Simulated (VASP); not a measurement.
# Which native defect does AlFe form most easily?, part 2 of 3

Which native defect is cheapest in AlFe, and how does that change with the growth condition? The start is a cell from a database of measured crystal structures.

VASP 6.6.1, plane waves and PAW; the level of theory is named at each step.

Still holding for the runs below: The magnetic state follows from one typed start and may not be the lowest.

So far. Step 6 (Reference Fe): The run ended after 3 ionic steps, 0.059 eV below its first step, once forces and stress met EDIFFG = -0.02. Step 6 (Reference Fe): Energy at zero smearing: -8.92737 eV.

### Step 7. Relaxing the defect, 53 atoms, defect Fe vacancy

This step: PBEsol, spin-polarised from a ferromagnetic start; plane waves and PAW (Fe, Al) (VASP 6.6.1).

System of this step: Al27Fe26. The cell holds 53 atoms: 26 Fe and 27 Al. Its edges and angles: a = 8.534 Å, b = 8.534 Å, c = 8.534 Å, α = 90.0°, β = 90.0°, γ = 90.0°. It derives from AlFe. Nearest the centre at fractional (0.167, 0.167, 0.167): Al40 at 2.46 Å, Al37 at 2.46 Å, Al31 at 2.46 Å, Al39 at 2.46 Å, Al36 at 2.46 Å, Al30 at 2.46 Å, Al28 at 2.46 Å, Al27 at 2.46 Å.

The host is treated as a metal, since its gap is under 0.3 eV or closed. The run keeps 48 symmetry operations, which cuts the number of k-points but bars distortions that break them. The atoms relax at the host's fixed cell.

File INCAR:

```
SYSTEM = Al27Fe26
PREC = Normal
ENCUT = 300
EDIFF = 1E-05
NELM = 120
ISMEAR = 1
SIGMA = 0.2
LREAL = Auto
ALGO = Fast
GGA = PS
NBANDS = 229
ISPIN = 2
MAGMOM = 3 3 3 3 3 3 3 3 3 3 3 3 3 3 3 3 3 3 3 3 3 3 3 3 3 3 0 0 0 0 0 0 0 0 0 0 0 0 0 0 0 0 0 0 0 0 0 0 0 0 0 0 0
LASPH = .TRUE.
LMAXMIX = 4
LORBIT = 11
LWAVE = .FALSE.
LCHARG = .TRUE.
KPAR = 4
NCORE = 2
IBRION = 2
NSW = 50
ISIF = 2
EDIFFG = -0.03
POTIM = 0.4
MAXMIX = 40
ISYM = 2
```

File POSCAR:

```
Al27Fe26
1.0
    8.5337404122      0.0000000000      0.0000000000
    0.0000000000      8.5337404122      0.0000000000
    0.0000000000      0.0000000000      8.5337404122
Fe Al
26 27
Direct
    0.1666666700      0.1666666700      0.5000000000
    0.1666666700      0.1666666700      0.8333333300
    0.1666666700      0.5000000000      0.1666666700
    0.1666666700      0.5000000000      0.5000000000
    0.1666666700      0.5000000000      0.8333333300
    0.1666666700      0.8333333300      0.1666666700
    0.1666666700      0.8333333300      0.5000000000
    0.1666666700      0.8333333300      0.8333333300
    0.5000000000      0.1666666700      0.1666666700
    0.5000000000      0.1666666700      0.5000000000
    0.5000000000      0.1666666700      0.8333333300
    0.5000000000      0.5000000000      0.1666666700
    0.5000000000      0.5000000000      0.5000000000
    0.5000000000      0.5000000000      0.8333333300
    0.5000000000      0.8333333300      0.1666666700
    0.5000000000      0.8333333300      0.5000000000
    0.5000000000      0.8333333300      0.8333333300
    0.8333333300      0.1666666700      0.1666666700
    0.8333333300      0.1666666700      0.5000000000
    0.8333333300      0.1666666700      0.8333333300
    0.8333333300      0.5000000000      0.1666666700
    0.8333333300      0.5000000000      0.5000000000
    0.8333333300      0.5000000000      0.8333333300
    0.8333333300      0.8333333300      0.1666666700
    0.8333333300      0.8333333300      0.5000000000
    0.8333333300      0.8333333300      0.8333333300
    0.0000000000      0.0000000000      0.0000000000
    0.0000000000      0.0000000000      0.3333333300
    0.0000000000      0.0000000000      0.6666666700
    0.0000000000      0.3333333300      0.0000000000
    0.0000000000      0.3333333300      0.3333333300
    0.0000000000      0.3333333300      0.6666666700
    0.0000000000      0.6666666700      0.0000000000
    0.0000000000      0.6666666700      0.3333333300
    0.0000000000      0.6666666700      0.6666666700
    0.3333333300      0.0000000000      0.0000000000
    0.3333333300      0.0000000000      0.3333333300
    0.3333333300      0.0000000000      0.6666666700
    0.3333333300      0.3333333300      0.0000000000
    0.3333333300      0.3333333300      0.3333333300
    0.3333333300      0.3333333300      0.6666666700
    0.3333333300      0.6666666700      0.0000000000
    0.3333333300      0.6666666700      0.3333333300
    0.3333333300      0.6666666700      0.6666666700
    0.6666666700      0.0000000000      0.0000000000
    0.6666666700      0.0000000000      0.3333333300
    0.6666666700      0.0000000000      0.6666666700
    0.6666666700      0.3333333300      0.0000000000
    0.6666666700      0.3333333300      0.3333333300
    0.6666666700      0.3333333300      0.6666666700
    0.6666666700      0.6666666700      0.0000000000
    0.6666666700      0.6666666700      0.3333333300
    0.6666666700      0.6666666700      0.6666666700
```

File KPOINTS:

```
Automatic mesh
0
Monkhorst-Pack
3 3 3
0 0 0
```

PAW data sets: Fe and Al (PBE family, release 64).

The run is started by

```sh
> mpirun -np 8 vasp_std
```

It took 4.2 min on 8 MPI ranks of Intel Xeon 6975P-C (Granite Rapids), shared host; peak memory 3.1 GiB; 29 min of CPU time.

The steps of the relaxation:

```
step  energy less that of the first step (eV)  largest force (eV/Å)
   1                                   0.0000                0.4179
   2                                  -0.0737                0.2994
   3                                  -0.1500                0.3036
   4                                  -0.2097                0.1227
   5                                  -0.2297                0.0732
   6                                  -0.2315                0.0828
   7                                  -0.2392                0.0525
   8                                  -0.2417                0.0740
   9                                  -0.2419                0.0649
  10                                  -0.2446                0.0299
```

The atoms that moved most (Å):

| atom | dx | dy | dz | length |
| --- | --- | --- | --- | --- |
| Fe1 | 0.000 | 0.000 | 0.111 | 0.111 |
| Fe2 | 0.000 | 0.000 | -0.111 | 0.111 |
| Fe3 | 0.000 | 0.111 | 0.000 | 0.111 |
| Fe6 | 0.000 | -0.111 | 0.000 | 0.111 |
| Fe9 | 0.111 | 0.000 | 0.000 | 0.111 |
| Fe18 | -0.111 | 0.000 | 0.000 | 0.111 |
| Al49 | 0.000 | 0.042 | 0.042 | 0.059 |
| Al34 | -0.042 | 0.000 | 0.042 | 0.059 |

Numbers from this step:

- electronic cycles: 80
- electrons: 289
- free energy (TOTEN): -360.9664 eV
- energy at zero smearing: -360.9944 eV
- Fermi energy: 8.100 eV
- moment of the cell, from the last line of the log: 16.73 μB

Spin moment in the PAW sphere by element, in μB:

```
element  atoms   mean  spread (r.m.s.)  least  largest
     Fe     26   0.68             0.30   0.46     1.21
     Al     27  -0.02             0.00  -0.02    -0.02
```

The atoms nearest the centre:

| atom | distance (Å) | spin moment in the PAW sphere (μB) |
| --- | --- | --- |
| Al40 | 2.45 | -0.02 |
| Al39 | 2.45 | -0.02 |
| Al37 | 2.45 | -0.02 |
| Al31 | 2.45 | -0.02 |
| Al36 | 2.45 | -0.02 |
| Al30 | 2.45 | -0.02 |
| Al28 | 2.45 | -0.02 |
| Al27 | 2.45 | -0.02 |
| Fe3 | 2.96 | 1.21 |
| Fe9 | 2.96 | 1.21 |
| Fe1 | 2.96 | 1.21 |
| Fe18 | 2.96 | 1.21 |
| Fe6 | 2.96 | 1.21 |
| Fe2 | 2.96 | 1.21 |

Spin density in the ac plane at fractional y = 0.167, through the centre, with atoms of Fe within 0.45 Å of it.

Ten even steps from '_' (0.0 e/Å³) to '@' (1.6 e/Å³), each cell a mean:
```
________________________________________________
________________________________________________
______::--..__________....____________..::..____
____..**%%==__________----..__________::--::____
____..**@@==__________::::..__________::::..____
______::--..____________________________________
________________________________________________
________________________________________________
________________________________________________
______....______________________________________
____..++##--__________......__________....______
____..##@@==__________::--..__________::--..____
____..==**::__________::::..__________::--..____
______....______________________________________
________________________________________________
________________________________________________
________________________________________________
________________________________________________
______________________::==--________..====..____
____________________..**@@##..______--@@%%--____
____________________..==##++..______::****::____
______________________......__________....______
________________________________________________
________________________________________________
```
Columns run along a (8.5 Å), rows up along c (8.5 Å). Atoms in or near the plane, at fractional coordinates: Fe at (0.17, 0.51), Fe at (0.17, 0.82), Fe at (0.51, 0.17), Fe at (0.50, 0.50), Fe at (0.50, 0.84), Fe at (0.82, 0.17), Fe at (0.84, 0.50), Fe at (0.84, 0.84).

Valence density in the ac plane at fractional y = 0.167, through the centre, with atoms of Fe within 0.45 Å of it. It is the smooth field of the valence electrons, not physical close to the nuclei.

Values in e/Å³, 13 rows by 16 columns, each cell a mean:
```
0.3 0.3 0.3 0.3 0.3 0.3 0.3 0.5 0.5 0.3 0.2 0.3 0.4 0.5 0.4 0.3
0.3 0.8 3.2 2.4 0.5 0.3 0.5 3.4 4.3 0.9 0.3 0.3 1.6 4.9 2.2 0.4
0.3 1.1 5.1 3.9 0.6 0.3 0.5 3.2 4.0 0.8 0.3 0.3 1.5 4.5 2.1 0.4
0.3 0.4 0.7 0.6 0.3 0.2 0.3 0.4 0.4 0.3 0.3 0.3 0.3 0.4 0.3 0.3
0.2 0.3 0.4 0.4 0.3 0.2 0.2 0.3 0.3 0.3 0.2 0.2 0.3 0.3 0.3 0.2
0.3 0.8 3.2 2.5 0.5 0.3 0.4 1.7 2.0 0.6 0.3 0.3 0.9 2.2 1.2 0.3
0.3 1.1 5.1 3.9 0.6 0.3 0.6 4.5 5.7 1.1 0.3 0.3 2.1 6.5 2.9 0.4
0.3 0.3 0.7 0.6 0.3 0.3 0.4 1.0 1.2 0.4 0.3 0.3 0.6 1.3 0.7 0.3
0.2 0.2 0.2 0.2 0.2 0.2 0.3 0.3 0.3 0.3 0.2 0.2 0.3 0.3 0.3 0.3
0.2 0.1 0.1 0.1 0.1 0.2 0.3 0.6 1.1 0.5 0.3 0.3 0.7 1.0 0.5 0.2
0.1 0.1 0.0 0.0 0.1 0.2 0.4 3.0 6.2 2.0 0.4 0.5 3.4 6.1 1.7 0.3
0.1 0.1 0.1 0.1 0.1 0.2 0.3 1.4 2.7 1.0 0.3 0.4 1.6 2.7 0.9 0.2
0.2 0.1 0.1 0.1 0.2 0.2 0.3 0.3 0.3 0.3 0.2 0.3 0.3 0.3 0.3 0.2
```
Columns run along a (8.5 Å), rows up along c (8.5 Å). Atoms in or near the plane, at fractional coordinates: Fe at (0.17, 0.51), Fe at (0.17, 0.82), Fe at (0.51, 0.17), Fe at (0.50, 0.50), Fe at (0.50, 0.84), Fe at (0.82, 0.17), Fe at (0.84, 0.50), Fe at (0.84, 0.84).

The run ended after 10 ionic steps, 0.245 eV below its first step, once the forces on the free atoms met EDIFFG = -0.03.

The 8 first neighbours (Al) lie 2.46 Å from the site in the perfect crystal and 2.45 Å on average after the relaxation (-0.7 %).

### Step 8. This defect's formation energies, 53 atoms, defect vacancy, element Fe

This step: point defect, PBEsol; plane waves and PAW (VASP 6.6.1).

This step runs nothing: it gathers the runs above.

Numbers from this step:

```
formation energy of the neutral defect : 0.9691 eV
host formation enthalpy                : -0.3566 eV/atom
```

Formation energy:

```
formation energy (eV)  largest move (Å)
               0.9691            0.1111
```

E_f is E(defect cell) less E(perfect cell), corrected for the atoms exchanged with their references.

References, in eV an atom: Al -4.096 (crystal Fm-3m) and Fe -8.927 (crystal Im-3m). They were run at the supercell's cutoff and functional, without U, and count each element from its own phase.

### Step 9. The defect cell, 53 atoms, defect Al vacancy

This step: PBEsol, spin-polarised from a ferromagnetic start; plane waves and PAW (Fe, Al) (VASP 6.6.1).

System of this step: Al26Fe27. The cell holds 53 atoms: 27 Fe and 26 Al. Its edges and angles: a = 8.534 Å, b = 8.534 Å, c = 8.534 Å, α = 90.0°, β = 90.0°, γ = 90.0°. It derives from AlFe. Nearest the centre at fractional (0.000, 0.000, 0.000): Fe1 at 2.46 Å, Fe25 at 2.46 Å, Fe21 at 2.46 Å, Fe19 at 2.46 Å, Fe9 at 2.46 Å, Fe7 at 2.46 Å, Fe27 at 2.46 Å, Fe3 at 2.46 Å.

File INCAR:

```
SYSTEM = Al26Fe27
PREC = Normal
ENCUT = 300
EDIFF = 1E-05
NELM = 120
ISMEAR = 1
SIGMA = 0.2
LREAL = Auto
ALGO = Fast
GGA = PS
NBANDS = 231
ISPIN = 2
MAGMOM = 3 3 3 3 3 3 3 3 3 3 3 3 3 3 3 3 3 3 3 3 3 3 3 3 3 3 3 0 0 0 0 0 0 0 0 0 0 0 0 0 0 0 0 0 0 0 0 0 0 0 0 0 0
LASPH = .TRUE.
LMAXMIX = 4
LORBIT = 11
LWAVE = .FALSE.
LCHARG = .TRUE.
KPAR = 4
NCORE = 2
IBRION = 2
NSW = 50
ISIF = 2
EDIFFG = -0.03
POTIM = 0.4
MAXMIX = 40
ISYM = 2
```

Edit POSCAR of step 7 so:

```diff
@@ -1,2 +1,2 @@
-Al27Fe26
+Al26Fe27
 1.0
@@ -6,4 +6,5 @@
 Fe Al
-26 27
+27 26
 Direct
+    0.1666666700      0.1666666700      0.1666666700
     0.1666666700      0.1666666700      0.5000000000
@@ -34,3 +35,2 @@
     0.8333333300      0.8333333300      0.8333333300
-    0.0000000000      0.0000000000      0.0000000000
     0.0000000000      0.0000000000      0.3333333300
```

KPOINTS is that of step 7.

The run is started by

```sh
> mpirun -np 8 vasp_std
```

Elapsed: 5.5 min, on 8 MPI ranks; peak memory 2.9 GiB.

The steps of the relaxation:

```
step  energy less that of the first step (eV)  largest force (eV/Å)
   1                                   0.0000                0.8033
   2                                  -0.2088                0.6241
   3                                  -0.4849                0.6004
   4                                  -0.6910                0.3915
   5                                  -0.8902                0.3884
   6                                  -0.8959                0.2363
   7                                  -0.9341                0.0726
   8                                  -0.9346                0.0822
   9                                  -0.9400                0.0304
  10                                  -0.9409                0.0356
  11                                  -0.9406                0.0457
  12                                  -0.9412                0.0316
  13                                  -0.9424                0.0242
```

The atoms that moved most (Å):

| atom | dx | dy | dz | length |
| --- | --- | --- | --- | --- |
| Fe27 | 0.136 | 0.136 | 0.136 | 0.236 |
| Fe25 | 0.136 | 0.136 | -0.136 | 0.236 |
| Fe21 | 0.136 | -0.136 | 0.136 | 0.236 |
| Fe9 | -0.136 | 0.136 | 0.136 | 0.236 |
| Fe3 | -0.136 | -0.136 | 0.136 | 0.236 |
| Fe19 | 0.136 | -0.136 | -0.136 | 0.236 |
| Fe7 | -0.136 | 0.136 | -0.136 | 0.236 |
| Fe1 | -0.136 | -0.136 | -0.136 | 0.236 |

This step gave:

- electronic cycles: 105
- electrons: 294
- free energy (TOTEN): -363.8594 eV
- energy at zero smearing: -363.8675 eV
- Fermi energy: 8.013 eV
- moment of the cell, from the last line of the log: 20.53 μB

Spin moment in the PAW sphere by element, in μB:

```csv
element,atoms,mean,spread (r.m.s.),least,largest
Fe,27,0.79,0.59,0.27,1.64
Al,26,-0.02,0.00,-0.02,-0.02
```

The atoms nearest the centre:

```csv
atom,distance (Å),spin moment in the PAW sphere (μB)
Fe27,2.23,1.64
Fe25,2.23,1.64
Fe21,2.23,1.64
Fe9,2.23,1.64
Fe19,2.23,1.64
Fe7,2.23,1.64
Fe1,2.23,1.64
Fe3,2.23,1.64
Al29,2.95,-0.02
Al28,2.95,-0.02
Al36,2.95,-0.02
Al33,2.95,-0.02
Al45,2.95,-0.02
Al30,2.95,-0.02
```

Spin density in the ac plane at fractional y = 0.000, through the centre, with atoms of Al within 0.45 Å of it.

Values in units of 1e-2 e/Å³, 13 rows by 16 columns, each cell a mean:
```
-0.3  0.3  0.0 -1.3 -1.3 -0.4 -0.2 -0.2 -0.3 -0.2 -0.2 -0.9 -1.6 -0.5  0.4 -0.1
-0.3  0.8  0.6 -1.0 -1.3 -0.8 -0.2  0.1  0.1  0.0 -0.5 -1.1 -1.2 -0.1  1.0  0.1
-1.5 -0.9 -1.0 -1.6 -1.5 -0.8 -0.1  0.2  0.2  0.1 -0.5 -1.3 -1.7 -1.3 -0.8 -1.3
-1.1 -1.2 -1.3 -1.5 -1.1 -0.4 -0.1 -0.2 -0.2 -0.1 -0.2 -0.8 -1.4 -1.3 -1.2 -1.1
-0.1 -0.4 -0.5 -0.5 -0.3 -0.1 -0.3 -0.5 -0.5 -0.4 -0.2 -0.2 -0.5 -0.5 -0.5 -0.2
-0.3 -0.1  0.1  0.1 -0.1 -0.4 -0.5 -0.4 -0.4 -0.5 -0.5 -0.2  0.1  0.1  0.0 -0.2
-0.4 -0.1  0.1  0.2 -0.1 -0.5 -0.5 -0.3 -0.3 -0.4 -0.5 -0.3  0.1  0.2  0.0 -0.3
-0.2 -0.1  0.0  0.0 -0.1 -0.3 -0.5 -0.5 -0.5 -0.5 -0.4 -0.2  0.0  0.0 -0.1 -0.2
-0.2 -0.6 -0.8 -0.8 -0.5 -0.1 -0.3 -0.5 -0.5 -0.4 -0.1 -0.3 -0.8 -0.8 -0.7 -0.3
-1.6 -1.3 -1.3 -1.6 -1.4 -0.6 -0.1  0.0  0.0  0.0 -0.4 -1.1 -1.6 -1.4 -1.3 -1.5
-1.2 -0.3 -0.6 -1.4 -1.5 -0.8 -0.1  0.2  0.2  0.1 -0.5 -1.3 -1.5 -1.0 -0.2 -0.9
-0.1  0.9  0.7 -0.9 -1.3 -0.7 -0.2  0.0  0.0 -0.1 -0.5 -1.1 -1.2  0.1  1.2  0.2
-0.4  0.0 -0.4 -1.6 -1.4 -0.3 -0.2 -0.3 -0.4 -0.2 -0.2 -0.9 -1.7 -0.8  0.0 -0.3
```
Columns run along a (8.5 Å), rows up along c (8.5 Å). Atoms in or near the plane, at fractional coordinates: Al at (0.00, 0.35), Al at (0.00, 0.65), Al at (0.35, 0.00), Al at (0.33, 0.33), Al at (0.33, 0.67), Al at (0.65, 0.00), Al at (0.67, 0.33), Al at (0.67, 0.67).

Valence density in the ac plane at fractional y = 0.000, through the centre, with atoms of Al within 0.45 Å of it. It is the smooth field of the valence electrons, not physical close to the nuclei.

Ten even steps from '_' (0.02 e/Å³) to '@' (0.32 e/Å³), each cell a mean:
```
..::--==**##**--..::**%%%%%%++....++####++==::..
::--==**##%%##**++**%%%%%%%%##++++##%%%%##++--::
--==**%%@@%%%%######%%%%%%%%%%######%%@@%%##++==
++**##@@@@@@########%%%%%%%%########%%@@@@%%##++
####%%@@@@%%########%%%%%%%%########%%@@@@@@%%##
##%%%%%%%%####****##%%####%%##******##%%%%%%%%##
==++########**--::==########**--::==**########++
__--**######==..__::**######++..__::**######++..
__--**######++::..--**######++::..--**######++..
==**##%%##%%##++==**##########++++**######%%##++
##%%%%%%%%%%########################%%%%%%%%%%%%
%%%%%%%%%%%%##########################%%%%%%%%%%
%%%%%%%%%%%%##########################%%%%%%%%%%
**##%%%%%%%%##****############****##%%%%%%%%%%**
..==########**--::==########**--::==########**::
__::**######==..__::**######==..__::**######++..
::==########++::..--**######++::..--**######**--
**##%%%%####**++==**##########++==**######%%##**
##%%%%@@%%%%########%%%%%%%%%%########%%@@%%%%##
****%%@@@@%%########%%%%%%%%########%%@@@@@@##**
==++**%%@@@@%%######%%%%%%%%%%######%%@@@@%%**==
----++**%%%%%%##**##%%%%%%%%##****##%%%%##**==--
::::--++**%%##==::==##%%%%%%**----++%%##**==--::
..::--==**##**::__..**%%%%##==____==####++--::..
```
Columns run along a (8.5 Å), rows up along c (8.5 Å). Atoms in or near the plane, at fractional coordinates: Al at (0.00, 0.35), Al at (0.00, 0.65), Al at (0.35, 0.00), Al at (0.33, 0.33), Al at (0.33, 0.67), Al at (0.65, 0.00), Al at (0.67, 0.33), Al at (0.67, 0.67).

The run ended after 13 ionic steps, 0.942 eV below its first step, once the forces on the free atoms met EDIFFG = -0.03.

The 8 first neighbours (Fe) lie 2.46 Å from the site in the perfect crystal and 2.23 Å on average after the relaxation (-9.6 %).

### Step 10. Energies of this defect, 53 atoms, defect vacancy, element Al

This step: point defect, PBEsol; plane waves and PAW (VASP 6.6.1).

Derived from the runs above.

This step gave:

```yaml
formation_energy_of_the_neutral_defect: 2.927 eV
```

Formation energy:

| formation energy (eV) | largest move (Å) |
| --- | --- |
| 2.927 | 0.2356 |

E_f is E(defect cell) less E(perfect cell), corrected for the atoms exchanged with their references.

References, in eV an atom: Al -4.096 (crystal Fm-3m) and Fe -8.927 (crystal Im-3m). They were run at the supercell's cutoff and functional, without U, and count each element from its own phase.

(Continued in part 3 of 3.)

[Lines on the potential files, build, host, timing and source positions are cut from VASP's logs without a mark.]

[Logs are printed without paths, hosts, clocks, repeated set-up lines and the standing remarks that a program may print on its own settings, such as how far it seeks lower states.]

[Hosts, paths, dates, database ids (printed as entryN), source tags and the programs' standing remarks are cut or masked in the printed files.]

[Runs that stopped without an error message from VASP are left out.]

[In band tables of VASP the shares of atoms and orbitals are scaled to a sum of 1 inside the atoms' spheres.]
